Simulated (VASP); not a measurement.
# Sn2O3 in VASP: single point with PBE+D3(BJ)

Aim: the single point of Sn2O3 with PBE+D3(BJ).

All numbers are computed with VASP 6.6.1; they aren't measurements. Logs are shortened: lines on timing, memory, paths and dates and some standing lists are left out, and cuts for length are marked.

### 1 The cell of the first run

The cell holds a slab with vacuum, 5 atoms: a = 3.820 Å, b = 3.820 Å, c = 17.863 Å, α = 90.00°, β = 90.00°, γ = 90.00°.

### 2 Single point, PBE+D3(BJ), collinear spin

The input, INCAR:

```
ALGO = Normal ; DIPOL = 0.5 0.5 0.315
EDIFF = 1E-6 ; ENCUT = 520
GGA = PE ; GGA_COMPAT = False
IDIPOL = 3 ; ISIF = 2
ISMEAR = 0 ; ISPIN = 2
IVDW = 12 ; LASPH = True
LCHARG = True ; LDIPOL = True
LELF = True ; LORBIT = 11
LREAL = False ; LVACPOTAV = True
LVHAR = True ; LWAVE = False
MAGMOM = 0 0 0 0 2 ; NBANDS = 35
NELM = 200 ; NELMDL = -8
PREC = Accurate ; SIGMA = 0.05
```

The input, KPOINTS:

```
k-points
0
Gamma
  7 7 1
```

The input, POSCAR:

```
Sn2O3
1.0
    3.8201629585      0.0000000000      0.0000000000
    0.0000000000      3.8201629585      0.0000000000
    0.0000000000      0.0000000000     17.8630415474
Sn O
2 3
Direct
    0.7500000000      0.2500000000      0.2239260313
    0.2500000000      0.7500000000      0.3562126601
    0.2500000000      0.2500000000      0.2900693457
    0.7500000000      0.7500000000      0.2900693457
    0.5000000000      1.1250000000      0.4171051258
```

Potentials or basis: VASP PAW PBE potentials, release 64 (Sn_d, O).

Launch:

```
$ cat potpaw_PBE.64/Sn_d/POTCAR potpaw_PBE.64/O/POTCAR > POTCAR
$ mpirun -np 1 vasp_std > vasp.out
```

OUTCAR:

```text
EDIFF = 1E-6
   ENCUT = 520
   GGA = PE
   ISIF = 2
   ISMEAR = 0
   ISPIN = 2
   IVDW = 12
   LASPH = True
   LORBIT = 11
   LREAL = False
   NELM = 200
   NELMDL = -8
   PREC = Accurate
 IVDW          = 12

 ion  position               nearest neighbor table
   1  0.750  0.250  0.224-   3 2.25   4 2.25   4 2.25   3 2.25   2 3.59   2 3.59   2 3.59   2 3.59

   2  0.250  0.750  0.356-   5 2.04   4 2.25   3 2.25   3 2.25   4 2.25   5 2.79   1 3.59   1 3.59
                             1 3.59   1 3.59
   3  0.250  0.250  0.290-   1 2.25   1 2.25   2 2.25   2 2.25
   4  0.750  0.750  0.290-   1 2.25   1 2.25   2 2.25   2 2.25
   5  0.500  0.125  0.417-   2 2.04   2 2.79

  LATTYP: Found a simple tetragonal cell.
 ALAT       =     3.8201629585
 C/A-ratio  =     4.6759894124

  Lattice vectors:

 A1 = (   3.8201629585,   0.0000000000,   0.0000000000)
 A2 = (   0.0000000000,   3.8201629585,   0.0000000000)
 A3 = (   0.0000000000,   0.0000000000,  17.8630415474)

Analysis of symmetry for initial positions (statically):
=====================================================================
 Subroutine PRICEL returns:
 Original cell was already a primitive cell.

 Routine SETGRP: Setting up the symmetry group for a
 simple tetragonal supercell.

 Subroutine GETGRP returns: Found  1 space group operations
 (whereof  1 operations were pure point group operations)
 out of a pool of 16 trial point group operations.

The static configuration has the point symmetry C_1 .

Analysis of symmetry for dynamics (positions and initial velocities):
=====================================================================
 Subroutine PRICEL returns:
 Original cell was already a primitive cell.

 Routine SETGRP: Setting up the symmetry group for a
 simple tetragonal supercell.

 Subroutine GETGRP returns: Found  1 space group operations
 (whereof  1 operations were pure point group operations)
 out of a pool of 16 trial point group operations.

The dynamic configuration has the point symmetry C_1 .

Analysis of structural, dynamic, and magnetic symmetry:
=====================================================================
 Subroutine PRICEL returns:
 Original cell was already a primitive cell.

 Routine SETGRP: Setting up the symmetry group for a
 simple tetragonal supercell.

 Subroutine GETGRP returns: Found  1 space group operations
 (whereof  1 operations were pure point group operations)
[... 140 lines left out ...]
  energy-cutoff  :      520.00
  volume of cell :      260.69
 maximum number of plane-waves:      7046
   NGX = 15   NGY = 15   NGZ = 67

 number of electron      45.9999983 magnetization      -0.0003252

 number of electron      45.9999983 magnetization       0.0000055

 dipolmoment           0.000000      0.000000      0.238390 electrons x Angstroem

 Free energy of the ion-electron system (eV)
  ---------------------------------------------------
  ext. energy  EPLUGINS =         0.00000000
  ---------------------------------------------------
  free energy    TOTEN  =       -27.14157737 eV

  energy without entropy =      -27.14157635  energy(sigma->0) =      -27.14157686

 E-fermi :  -2.4578     XC(G=0):  -3.8261

 val. band max:       -2.5968045343   @ k =   0.0000   0.4286   0.0000
 cond. band min:      -2.3249920513   @ k =   0.0000   0.0000   0.0000
 fundamental gap:      0.2718124830
 Fermi energy:        -2.4577634599

 spin component 1

 k-point     1 :       0.0000    0.0000    0.0000
  band No.  band energies     occupation
      1     -24.1604      1.00000
      2     -24.0325      1.00000
      3     -23.9446      1.00000
      4     -23.8981      1.00000
      5     -23.8572      1.00000
      6     -23.5600      1.00000
[... 901 lines left out ...]
     34       6.9730      0.00000
     35       7.3924      0.00000

 [... further k-points ...]

 spin component 2

 k-point     1 :       0.0000    0.0000    0.0000
  band No.  band energies     occupation
      1     -24.1604      1.00000
      2     -24.0325      1.00000
      3     -23.9446      1.00000
      4     -23.8981      1.00000
      5     -23.8572      1.00000
      6     -23.5600      1.00000
[... 901 lines left out ...]
     34       6.9799      0.00000
     35       7.4017      0.00000

 [... further k-points ...]

------------------------ aborting loop because EDIFF is reached ----------------------------------------

 Edisp (eV)   -0.66575

 E8    (eV) :    -0.2886

  FORCE on cell =-STRESS in cart. coord.  units (eV):
  Direction    XX          YY          ZZ          XY          YZ          ZX
  --------------------------------------------------------------------------------------
  -------------------------------------------------------------------------------------
  Total      -3.26910    -6.95869     0.37389    -0.70361    -1.13053    -0.50593
  in kB     -20.09185   -42.76799     2.29790    -4.32438    -6.94824    -3.10946
  external pressure =      -20.19 kB  Pullay stress =        0.00 kB

 VOLUME and BASIS-vectors are now :
 -----------------------------------------------------------------------------
  energy-cutoff  :      520.00
  volume of cell :      260.69
      direct lattice vectors                 reciprocal lattice vectors
     3.820162959  0.000000000  0.000000000     0.261768938  0.000000000  0.000000000
     0.000000000  3.820162959  0.000000000     0.000000000  0.261768938  0.000000000
     0.000000000  0.000000000 17.863041547     0.000000000  0.000000000  0.055981508

 POSITION                                       TOTAL-FORCE (eV/Angst)
 -----------------------------------------------------------------------------------
      2.86512      0.95504      4.00000         0.080946      0.052989      0.321895
      0.95504      2.86512      6.36304         1.107626      0.291827      0.612295
      0.95504      0.95504      5.18152        -0.819553      0.680855     -1.222185
      2.86512      2.86512      5.18152         0.388610     -0.402989      0.240760
      1.91008      0.47752      7.45077        -0.757628     -0.622683      0.047235
 -----------------------------------------------------------------------------------
    total drift:                               -0.000004     -0.000016      0.001717

  FREE ENERGIE OF THE ION-ELECTRON SYSTEM (eV)
  ---------------------------------------------------
  free  energy   TOTEN  =       -27.8073235486 eV

  energy  without entropy=      -27.8073225270  energy(sigma->0) =      -27.80732304

 vacuum level on the upper side and lower side of the slab         5.019         2.063

 total charge

# of ion       s       p       d       tot
------------------------------------------
    1        1.270   0.774  10.054  12.098
    2        1.018   0.807  10.137  11.963
    3        1.585   3.407   0.000   4.992
    4        1.581   3.407   0.000   4.987
    5        1.593   3.233   0.000   4.826
--------------------------------------------------
tot          7.046  11.628  20.191  38.866

 magnetization (x)

# of ion       s       p       d       tot
------------------------------------------
    1       -0.000  -0.000   0.000  -0.000
    2        0.000   0.000   0.000   0.000
    3        0.000   0.000   0.000   0.000
    4        0.000  -0.000   0.000  -0.000
    5       -0.000  -0.000   0.000  -0.000
--------------------------------------------------
tot         -0.000  -0.000   0.000  -0.000
```

It took 23 min on 1 thread of Intel Xeon 8259CL, shared host; peak memory 0.59 GiB.

What came out:

```yaml
Free_energy: -27.8073 eV
Largest_force: 1.621 eV/Å
Band_gap_on_the_k_mesh: 0.27 eV (least direct gap 0.38 eV)
Net_moment: 0.00 μB per cell
Valence_electrons_inside_the_program's_atomic_spheres: Sn 12.10, 11.96; O 4.99, 4.83 (each value once)
Dispersion_energy_per_atom: -0.133 eV
```

Forces in eV/Å, atoms in the order of the input:
```
Sn   0.081  0.053  0.322
Sn   1.108  0.292  0.612
O   -0.820  0.681 -1.222
O    0.389 -0.403  0.241
O   -0.758 -0.623  0.047
```

Caveat: spin-orbit coupling is left out, which moves the levels of the heavy elements.
